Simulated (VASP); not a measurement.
# YZn (Pm-3m) in VASP: notebook

The runs below take YZn through single point, with PBEsol.

Program: VASP 6.6.1. These are calculated values, not measurements. Logs are shortened: lines on timing, memory, paths and dates and some standing lists are left out, and cuts for length are marked.

## (1) The cell of the first run

Symmetry: Pm-3m, No. 221, cubic system. Conventional cell: a = 3.374 Å, b = 3.374 Å, c = 3.374 Å, α = 90.00°, β = 90.00°, γ = 90.00°. Within 3.8 Å of Y (site symmetry m-3m) lie 8 Zn at 2.92 Å and 6 Y at 3.37 Å. Within 3.8 Å of Zn (site symmetry m-3m) lie 8 Y at 2.92 Å and 6 Zn at 3.37 Å.

## (2) Single point, PBEsol (19.21 Å³/atom)

The input, INCAR:

```
SYSTEM = YZn
PREC = Accurate ; ENCUT = 520
EDIFF = 1E-7 ; ISMEAR = 0
SIGMA = 0.1 ; LREAL = .False.
LASPH = .True. ; NELM = 100
ALGO = Normal ; ISIF = 2
LWAVE = .False. ; LCHARG = .False.
GGA = PS ; NBANDS = 18
```

The input, KPOINTS:

```
regular mesh
0
Gamma
  12 12 12
  0 0 0
```

The input, POSCAR:

```
YZn
1.0
    3.3744691790      0.0000000000      0.0000000000
    0.0000000000      3.3744691790      0.0000000000
    0.0000000000      0.0000000000      3.3744691790
Y Zn
1 1
Direct
    0.0000000000      0.0000000000      0.0000000000
    0.5000000000      0.5000000000      0.5000000000
```

Potentials or basis: VASP PAW PBE potentials, release 64 (Y_sv, Zn).

Run with:

```
$ cat potpaw_PBE.64/Y_sv/POTCAR potpaw_PBE.64/Zn/POTCAR > POTCAR
$ mpirun -np 1 vasp_std > vasp.out
```

OUTCAR:

```text
SYSTEM = YZn
   PREC = Accurate
   ENCUT = 520
   EDIFF = 1E-7
   ISMEAR = 0
   LREAL = .False.
   LASPH = .True.
   NELM = 100
   ISIF = 2
   GGA = PS

 ion  position               nearest neighbor table
   1  0.000  0.000  0.000-   2 2.92   2 2.92   2 2.92   2 2.92   2 2.92   2 2.92   2 2.92   2 2.92

   2  0.500  0.500  0.500-   1 2.92   1 2.92   1 2.92   1 2.92   1 2.92   1 2.92   1 2.92   1 2.92

  LATTYP: Found a simple cubic cell.
 ALAT       =     3.3744691790

  Lattice vectors:

 A1 = (   3.3744691790,   0.0000000000,   0.0000000000)
 A2 = (   0.0000000000,   3.3744691790,   0.0000000000)
 A3 = (   0.0000000000,   0.0000000000,   3.3744691790)

Analysis of symmetry for initial positions (statically):
=====================================================================
 Subroutine PRICEL returns:
 Original cell was already a primitive cell.

 Routine SETGRP: Setting up the symmetry group for a
 simple cubic supercell.

 Subroutine GETGRP returns: Found 48 space group operations
 (whereof 48 operations were pure point group operations)
 out of a pool of 48 trial point group operations.

The static configuration has the point symmetry O_h .

Analysis of symmetry for dynamics (positions and initial velocities):
=====================================================================
 Subroutine PRICEL returns:
 Original cell was already a primitive cell.

 Routine SETGRP: Setting up the symmetry group for a
 simple cubic supercell.

 Subroutine GETGRP returns: Found 48 space group operations
 (whereof 48 operations were pure point group operations)
 out of a pool of 48 trial point group operations.

The dynamic configuration has the point symmetry O_h .

 Subroutine INISYM returns: Found 48 space group operations
 (whereof 48 operations are pure point group operations),
 and found     1 'primitive' translations

----------------------------------------------------------------------------------------

                                     Primitive cell

  volume of cell :      38.4252

  direct lattice vectors                    reciprocal lattice vectors
     3.374469179  0.000000000  0.000000000     0.296342905  0.000000000  0.000000000
     0.000000000  3.374469179  0.000000000     0.000000000  0.296342905  0.000000000
     0.000000000  0.000000000  3.374469179     0.000000000  0.000000000  0.296342905

  length of vectors
     3.374469179  3.374469179  3.374469179     0.296342905  0.296342905  0.296342905

[... 79 lines left out ...]
   NELM   =    100;   NELMIN=  2; NELMDL= -5     # of ELM steps
   EDIFF  = 0.1E-06   stopping-criterion for ELM
   LREAL  =      F    real-space projection
   EDIFFG = 0.1E-05   stopping-criterion for IOM
   NSW    =      0    number of steps for IOM
   IBRION =     -1    ionic relax: 0-MD 1-quasi-New 2-CG
   NFREE  =      0    steps in history (QN), initial steepest desc. (CG)
   ISIF   =      2    stress and relaxation
   ISYM   =      2    0-nonsym 1-usesym 2-fastsym
   POTIM  = 0.5000    time-step for ionic-motion
   TEBEG  =    0.0;   TEEND  =   0.0 temperature during run
   PSTRESS=    0.0 pullay stress
   NELECT =      23.0000    total number of electrons
   NUPDOWN=      -1.0000    fix difference up-down
   EMIN   =  10.00;   EMAX   =-10.00  energy-range for DOS
   EFERMI =   0.00;   METHOD = LEGACY
   ISMEAR =     0;   SIGMA  =   0.10  broadening in eV -4-tet -1-fermi 0-gaus
   EFERMI_NEDOS =   21; number of points for ismear=-14 and -15
   IALGO  =     38    algorithm
   IMIX   =      4    mixing-type and parameters
     AMIX     =   0.40;   BMIX     =  1.00
     AMIX_MAG =   1.60;   BMIX_MAG =  1.00
  volume/ion in A,a.u.               =      19.21       129.65
  Fermi-wavevector in a.u.,A,eV,Ry     =   1.379681  2.607219 25.898953  1.903519
  Thomas-Fermi vector in A             =   2.504628
   LORBIT       =      0    0 simple, 1 ext, 2 COOP (PROOUT), +10 PAW based schemes
   GGA     = PS    functional components
   LHFCALC =     F    Hartree Fock is set to
   AEXX    =    0.0000 exact exchange contribution
   IVDW    =     0    specifies the selected vdW correction
   LEPSILON=     F    determine dielectric tensor
   LRPA    =     F    only Hartree local field effects (RPA)
 non-spin polarized calculation
 Gauss-broadening in eV      SIGMA  =   0.10
  energy-cutoff  :      520.00
  volume of cell :       38.43
 maximum number of plane-waves:      1064
 NGX is ok and might be reduce to    28
   NGX = 13   NGY = 13   NGZ = 13

 number of electron      22.9999990 magnetization

 Free energy of the ion-electron system (eV)
  ---------------------------------------------------
  ext. energy  EPLUGINS =         0.00000000
  ---------------------------------------------------
  free energy    TOTEN  =        -8.97460318 eV

  energy without entropy =       -8.96311640  energy(sigma->0) =       -8.96885979

 E-fermi :   4.0138     XC(G=0): -11.2766

 val. band max:        3.9952043731   @ k =   0.1667   0.0833   0.0833
 cond. band min:       4.0172662746   @ k =   0.2500   0.2500   0.0833
 fundamental gap:      0.0220619015
 Fermi energy:         4.0137521540

 k-point     1 :       0.0000    0.0000    0.0000
  band No.  band energies     occupation
      1     -38.1266      2.00000
      2     -17.9595      2.00000
      3     -17.9595      2.00000
      4     -17.9595      2.00000
      5      -3.6512      2.00000
      6      -3.4274      2.00000
[... 481 lines left out ...]
      5      -3.3537      2.00000
      6      -3.3268      2.00000
[... 10 lines left out ...]
     17      11.8314      0.00000
     18      13.2154      0.00000

 [... further k-points ...]

------------------------ aborting loop because EDIFF is reached ----------------------------------------

  FORCE on cell =-STRESS in cart. coord.  units (eV):
  Direction    XX          YY          ZZ          XY          YZ          ZX
  --------------------------------------------------------------------------------------
  -------------------------------------------------------------------------------------
  Total        2.5774991      2.5774991      2.5774991      0.0000000      0.0000000      0.0000000
  in kB      107.4713524    107.4713524    107.4713524      0.0000000      0.0000000      0.0000000
  external PRESSURE =     107.4713524 kB  Pullay stress =       0.0000000 kB

 VOLUME and BASIS-vectors are now :
 -----------------------------------------------------------------------------
  energy-cutoff  :      520.00
  volume of cell :       38.43
      direct lattice vectors                 reciprocal lattice vectors
     3.374469179  0.000000000  0.000000000     0.296342905  0.000000000  0.000000000
     0.000000000  3.374469179  0.000000000     0.000000000  0.296342905  0.000000000
     0.000000000  0.000000000  3.374469179     0.000000000  0.000000000  0.296342905

 POSITION                                       TOTAL-FORCE (eV/Angst)
 -----------------------------------------------------------------------------------
      0.00000      0.00000      0.00000         0.000000      0.000000      0.000000
      1.68723      1.68723      1.68723         0.000000      0.000000      0.000000
 -----------------------------------------------------------------------------------
    total drift:                                0.000000      0.000000      0.000000

  FREE ENERGIE OF THE ION-ELECTRON SYSTEM (eV)
  ---------------------------------------------------
  free  energy   TOTEN  =        -8.9746031756 eV

  energy  without entropy=       -8.9631163959  energy(sigma->0) =       -8.96885979
```

OSZICAR:

```text
N       E                     dE             d eps       ncg     rms          rms(c)
DAV:   1     0.115782521594E+03    0.11578E+03   -0.11794E+04  3032   0.157E+03
DAV:   2    -0.366270887438E+01   -0.11945E+03   -0.11642E+03  3180   0.322E+02
DAV:   3    -0.931080467751E+01   -0.56481E+01   -0.55835E+01  3742   0.669E+01
DAV:   4    -0.945306582283E+01   -0.14226E+00   -0.14183E+00  4078   0.802E+00
DAV:   5    -0.945479198120E+01   -0.17262E-02   -0.17256E-02  3654   0.777E-01    0.362E+01
DAV:   6    -0.903285124155E+01    0.42194E+00   -0.13708E+00  3312   0.182E+01    0.204E+01
DAV:   7    -0.900270762674E+01    0.30144E-01   -0.65806E-01  4404   0.836E+00    0.476E+00
DAV:   8    -0.897807981111E+01    0.24628E-01   -0.11800E-01  3538   0.498E+00    0.970E-01
DAV:   9    -0.897473964931E+01    0.33402E-02   -0.29219E-02  3330   0.123E+00    0.319E-01
DAV:  10    -0.897460789652E+01    0.13175E-03   -0.24890E-03  3488   0.380E-01    0.927E-02
DAV:  11    -0.897460296846E+01    0.49281E-05   -0.12861E-04  3886   0.137E-01    0.139E-02
DAV:  12    -0.897460358482E+01   -0.61636E-06   -0.45528E-06  3440   0.212E-02    0.171E-02
DAV:  13    -0.897460311582E+01    0.46900E-06   -0.12889E-06  3536   0.917E-03    0.540E-03
DAV:  14    -0.897460317564E+01   -0.59821E-07   -0.53672E-08  1888   0.185E-03
   1 F= -.89746032E+01 E0= -.89688598E+01  d E =-.114868E-01
```

stdout:

```text
POSCAR found type information on POSCAR Y Zn
 POSCAR found :  2 types and       2 ions
 scaLAPACK will be used
 -----------------------------------------------------------------------------
|                                                                             |
|                                                                             |
|     You enforced a specific xc type in the INCAR file but a different       |
|     I HOPE YOU KNOW WHAT YOU ARE DOING!                                     |
|                                                                             |
 -----------------------------------------------------------------------------

 LDA part: xc-table for (Slater+PW92), standard interpolation
 POSCAR, INCAR and KPOINTS ok, starting setup
 FFT: planning ... GRIDC
 FFT: planning ... GRID_SOFT
 FFT: planning ... GRID
 WAVECAR not read
 entering main loop
```

Wall time 24 s (1 thread of Intel Xeon 6975P-C (Granite Rapids), shared host); peak memory 0.21 GiB.

Results:

```yaml
Free_energy: -8.9746 eV
Pressure: 10.7 GPa
Band_gap_on_the_k_mesh: zero (an odd number of electrons rules out a gap without spin polarisation)
```

Caveat: the cell stands under pressure; the PAW data sets were made with another functional, which shifts forces and pressure a little.

## (3) Single point, PBEsol (19.87 Å³/atom)

This run uses another cell than the first one, of 19.87 Å³/atom.

The input, INCAR:

```
SYSTEM = YZn
  ALGO = Normal
  EDIFF = 1E-7
  ENCUT = 520
  GGA = PS
  ISIF = 2
  ISMEAR = 0
  LASPH = .TRUE.
  LCHARG = .TRUE.
  LELF = .TRUE.
  LREAL = .FALSE.
  LVHAR = .TRUE.
  LWAVE = .FALSE.
  NBANDS = 18
  NELM = 80
  PREC = Accurate
  SIGMA = 0.1
```

The input, KPOINTS:

```
k-points
0
G
  12 12 12
  0 0 0
```

The input, POSCAR:

```
YZn
1.0
    3.4123877368      0.0000000000      0.0000000000
    0.0000000000      3.4123877368      0.0000000000
    0.0000000000      0.0000000000      3.4123877368
Y Zn
1 1
Direct
    0.0000000000      0.0000000000      0.0000000000
    0.5000000000      0.5000000000      0.5000000000
```

Potentials or basis: VASP PAW PBE potentials, release 64 (Y_sv, Zn).

Run with:

```
$ cat potpaw_PBE.64/Y_sv/POTCAR potpaw_PBE.64/Zn/POTCAR > POTCAR
$ mpirun -np 1 vasp_std > vasp.out
```

Run time: 25 s. Hardware: 1 thread of Intel Xeon 6975P-C (Granite Rapids), shared host; peak memory 0.22 GiB.

It converged, with:

- Free energy: -9.0486 eV
- Pressure: 7.4 GPa
- Band gap on the k mesh: zero (an odd number of electrons rules out a gap without spin polarisation)

Levels at points of the mesh, in eV from the Fermi level:
```
           k point  band 9  band 10  band 11  band 12  band 13  band 14  band 15  band 16
(0.00, 0.00, 0.00)   -7.06    -7.06    -0.13    -0.13     4.91     4.91     4.91     5.26
(0.50, 0.00, 0.00)   -7.03    -4.07    -3.64     0.33     1.51     1.51     5.04     6.53
(0.50, 0.50, 0.00)   -6.88    -4.25    -0.01    -0.01     0.29     3.16     3.16     6.49
(0.50, 0.50, 0.50)   -6.88    -2.27    -2.27    -2.27    -0.18     6.13     6.13     6.13
```

Caveat: the cell stands under pressure; the PAW data sets were made with another functional, which shifts forces and pressure a little.

## (4) Single point, PBEsol (20.52 Å³/atom)

This run uses another cell than the first one, of 20.52 Å³/atom.

The input, INCAR:

```
  ALGO = Fast
  EDIFF = 1E-6
  ENCUT = 520
  GGA = PS
  ISIF = 2
  ISMEAR = 0
  LASPH = T
  LCHARG = F
  LREAL = F
  LWAVE = F
  NBANDS = 18
  NELM = 60
  PREC = Accurate
  SIGMA = 0.1
```

The input, KPOINTS:

```
k-points
0
Gamma
  12 12 12
```

The input, POSCAR:

```
YZn
1.0
    3.4494818140      0.0000000000      0.0000000000
    0.0000000000      3.4494818140      0.0000000000
    0.0000000000      0.0000000000      3.4494818140
Y Zn
1 1
Direct
    0.0000000000      0.0000000000      0.0000000000
    0.5000000000      0.5000000000      0.5000000000
```

Potentials or basis: VASP PAW PBE potentials, release 64 (Y_sv, Zn).

Run with:

```
$ cat potpaw_PBE.64/Y_sv/POTCAR potpaw_PBE.64/Zn/POTCAR > POTCAR
$ mpirun -np 1 vasp_std > vasp.out
```

OUTCAR:

```text
EDIFF = 1E-6
   ENCUT = 520
   GGA = PS
   ISIF = 2
   ISMEAR = 0
   LASPH = T
   LREAL = F
   NELM = 60
   PREC = Accurate

 ion  position               nearest neighbor table
   1  0.000  0.000  0.000-   2 2.99   2 2.99   2 2.99   2 2.99   2 2.99   2 2.99   2 2.99   2 2.99

   2  0.500  0.500  0.500-   1 2.99   1 2.99   1 2.99   1 2.99   1 2.99   1 2.99   1 2.99   1 2.99

  LATTYP: Found a simple cubic cell.
 ALAT       =     3.4494818140

  Lattice vectors:

[... 690 lines left out ...]

 [... further k-points ...]

------------------------ aborting loop because EDIFF is reached ----------------------------------------

  FORCE on cell =-STRESS in cart. coord.  units (eV):
  Direction    XX          YY          ZZ          XY          YZ          ZX
  --------------------------------------------------------------------------------------
  -------------------------------------------------------------------------------------
  Total        1.1543362      1.1543362      1.1543362      0.0000000     -0.0000000      0.0000000
  in kB       45.0589779     45.0589779     45.0589779      0.0000000     -0.0000000      0.0000000
  external PRESSURE =      45.0589779 kB  Pullay stress =       0.0000000 kB

 VOLUME and BASIS-vectors are now :
 -----------------------------------------------------------------------------
  energy-cutoff  :      520.00
  volume of cell :       41.05
      direct lattice vectors                 reciprocal lattice vectors
     3.449481814  0.000000000  0.000000000     0.289898615  0.000000000  0.000000000
     0.000000000  3.449481814  0.000000000     0.000000000  0.289898615  0.000000000
     0.000000000  0.000000000  3.449481814     0.000000000  0.000000000  0.289898615

 POSITION                                       TOTAL-FORCE (eV/Angst)
 -----------------------------------------------------------------------------------
      0.00000      0.00000      0.00000         0.000000      0.000000      0.000000
      1.72474      1.72474      1.72474         0.000000      0.000000      0.000000
 -----------------------------------------------------------------------------------
    total drift:                                0.000000      0.000000      0.000000

  FREE ENERGIE OF THE ION-ELECTRON SYSTEM (eV)
  ---------------------------------------------------
  free  energy   TOTEN  =        -9.0972761064 eV

  energy  without entropy=       -9.0849892791  energy(sigma->0) =       -9.09113269
```

OSZICAR:

```text
N       E                     dE             d eps       ncg     rms          rms(c)
DAV:   1     0.114738687815E+03    0.11474E+03   -0.11621E+04  3024   0.154E+03
DAV:   2    -0.406327623024E+01   -0.11880E+03   -0.11570E+03  3254   0.316E+02
DAV:   3    -0.945780196533E+01   -0.53945E+01   -0.53345E+01  3696   0.648E+01
[... 10 lines left out ...]
RMM:  14    -0.909727877987E+01    0.15967E-04   -0.27632E-04  4277   0.114E-01    0.953E-02
RMM:  15    -0.909727119512E+01    0.75848E-05   -0.13520E-04  4448   0.758E-02    0.414E-02
RMM:  16    -0.909728782632E+01   -0.16631E-04   -0.12428E-04  4157   0.716E-02    0.453E-02
RMM:  17    -0.909728728341E+01    0.54291E-06   -0.23572E-05  3869   0.215E-02    0.439E-02
RMM:  18    -0.909727596023E+01    0.11323E-04   -0.24823E-05  3739   0.328E-02    0.155E-02
RMM:  19    -0.909727610642E+01   -0.14620E-06   -0.83447E-06  3563   0.151E-02
   1 F= -.90972761E+01 E0= -.90911327E+01  d E =-.122868E-01
```

It took 39 s on 1 thread of Intel Xeon 6975P-C (Granite Rapids), shared host; peak memory 0.22 GiB.

Results:

```yaml
Free_energy: -9.0973 eV
Pressure: 4.5 GPa
Band_gap_on_the_k_mesh: zero (an odd number of electrons rules out a gap without spin polarisation)
```

Levels at points of the mesh, in eV from the Fermi level:
```csv
k point,band 10,band 11,band 12,band 13,band 14,band 15
"(0.00, 0.00, 0.00)",-7.00,-0.10,-0.10,4.75,4.75,4.75
"(0.50, 0.00, 0.00)",-4.07,-3.57,0.35,1.49,1.49,4.89
"(0.50, 0.50, 0.00)",-4.17,-0.05,-0.05,0.26,3.07,3.07
"(0.50, 0.50, 0.50)",-2.16,-2.16,-2.16,-0.24,5.89,5.89
```

Caveat: the cell stands under pressure; the PAW data sets were made with another functional, which shifts forces and pressure a little.

## (5) Single point, PBEsol (21.18 Å³/atom)

This run uses another cell than the first one, of 21.18 Å³/atom.

The input, INCAR:

```
SYSTEM = YZn
  PREC = Accurate
  ENCUT = 520
  EDIFF = 1E-7
  ISMEAR = 0
  SIGMA = 0.1
  LREAL = .FALSE.
  LASPH = .TRUE.
  NELM = 80
  ALGO = Normal
  ISIF = 2
  LWAVE = .FALSE.
  LCHARG = .FALSE.
  GGA = PS
  NBANDS = 18
```

The input, KPOINTS:

```
Automatic mesh
0
G
  12 12 12
  0 0 0
```

The input, POSCAR:

```
YZn
1.0
    3.4857948174      0.0000000000      0.0000000000
    0.0000000000      3.4857948174      0.0000000000
    0.0000000000      0.0000000000      3.4857948174
Y Zn
1 1
Direct
    0.0000000000      0.0000000000      0.0000000000
    0.5000000000      0.5000000000      0.5000000000
```

Run with:

```
$ cat potpaw_PBE.64/Y_sv/POTCAR potpaw_PBE.64/Zn/POTCAR > POTCAR
$ mpirun -np 1 vasp_std > vasp.out
```

It took 26 s on 1 thread of Intel Xeon 6975P-C (Granite Rapids), shared host; peak memory 0.22 GiB.

The run converged. Its results:

```
Free energy            : -9.1242 eV
Pressure               : 2.1 GPa
Band gap on the k mesh : zero (an odd number of electrons rules out a gap without spin polarisation)
```

Levels at points of the mesh, in eV from the Fermi level:
| k point | band 8 | band 9 | band 10 | band 11 | band 12 | band 13 | band 14 | band 15 | band 16 | band 17 |
| --- | --- | --- | --- | --- | --- | --- | --- | --- | --- | --- |
| (0.00, 0.00, 0.00) | -6.95 | -6.95 | -6.95 | -0.08 | -0.08 | 4.61 | 4.61 | 4.61 | 5.00 | 5.00 |
| (0.50, 0.00, 0.00) | -6.97 | -6.92 | -4.07 | -3.51 | 0.38 | 1.48 | 1.48 | 4.74 | 6.09 | 8.01 |
| (0.50, 0.50, 0.00) | -7.05 | -6.79 | -4.09 | -0.08 | -0.08 | 0.23 | 2.99 | 2.99 | 6.06 | 6.94 |
| (0.50, 0.50, 0.50) | -6.78 | -6.78 | -2.06 | -2.06 | -2.06 | -0.31 | 5.67 | 5.67 | 5.67 | 6.21 |

Caveat: the PAW data sets were made with another functional, which shifts forces and pressure a little.

## (6) Summary

```tsv
cell	gap on the mesh (eV)	pressure (GPa)
a = 3.374 Å, 2 atoms	none	10.7
a = 3.412 Å, 2 atoms	none	7.4
a = 3.449 Å, 2 atoms	none	4.5
a = 3.486 Å, 2 atoms	none	2.1
```

Alike in all rows: task single point; level PBEsol; potentials or basis VASP PAW PBE potentials, release 64 (Y_sv, Zn); no spin polarisation; k mesh 12 × 12 × 12; cutoff (eV) 520; smearing gaussian 0.1 eV.

Caveats: the PAW data sets were made with another functional, which shifts forces and pressure a little; the cell stands under pressure (at least some runs).

Absolute energies hang on the potentials; compare differences alone.
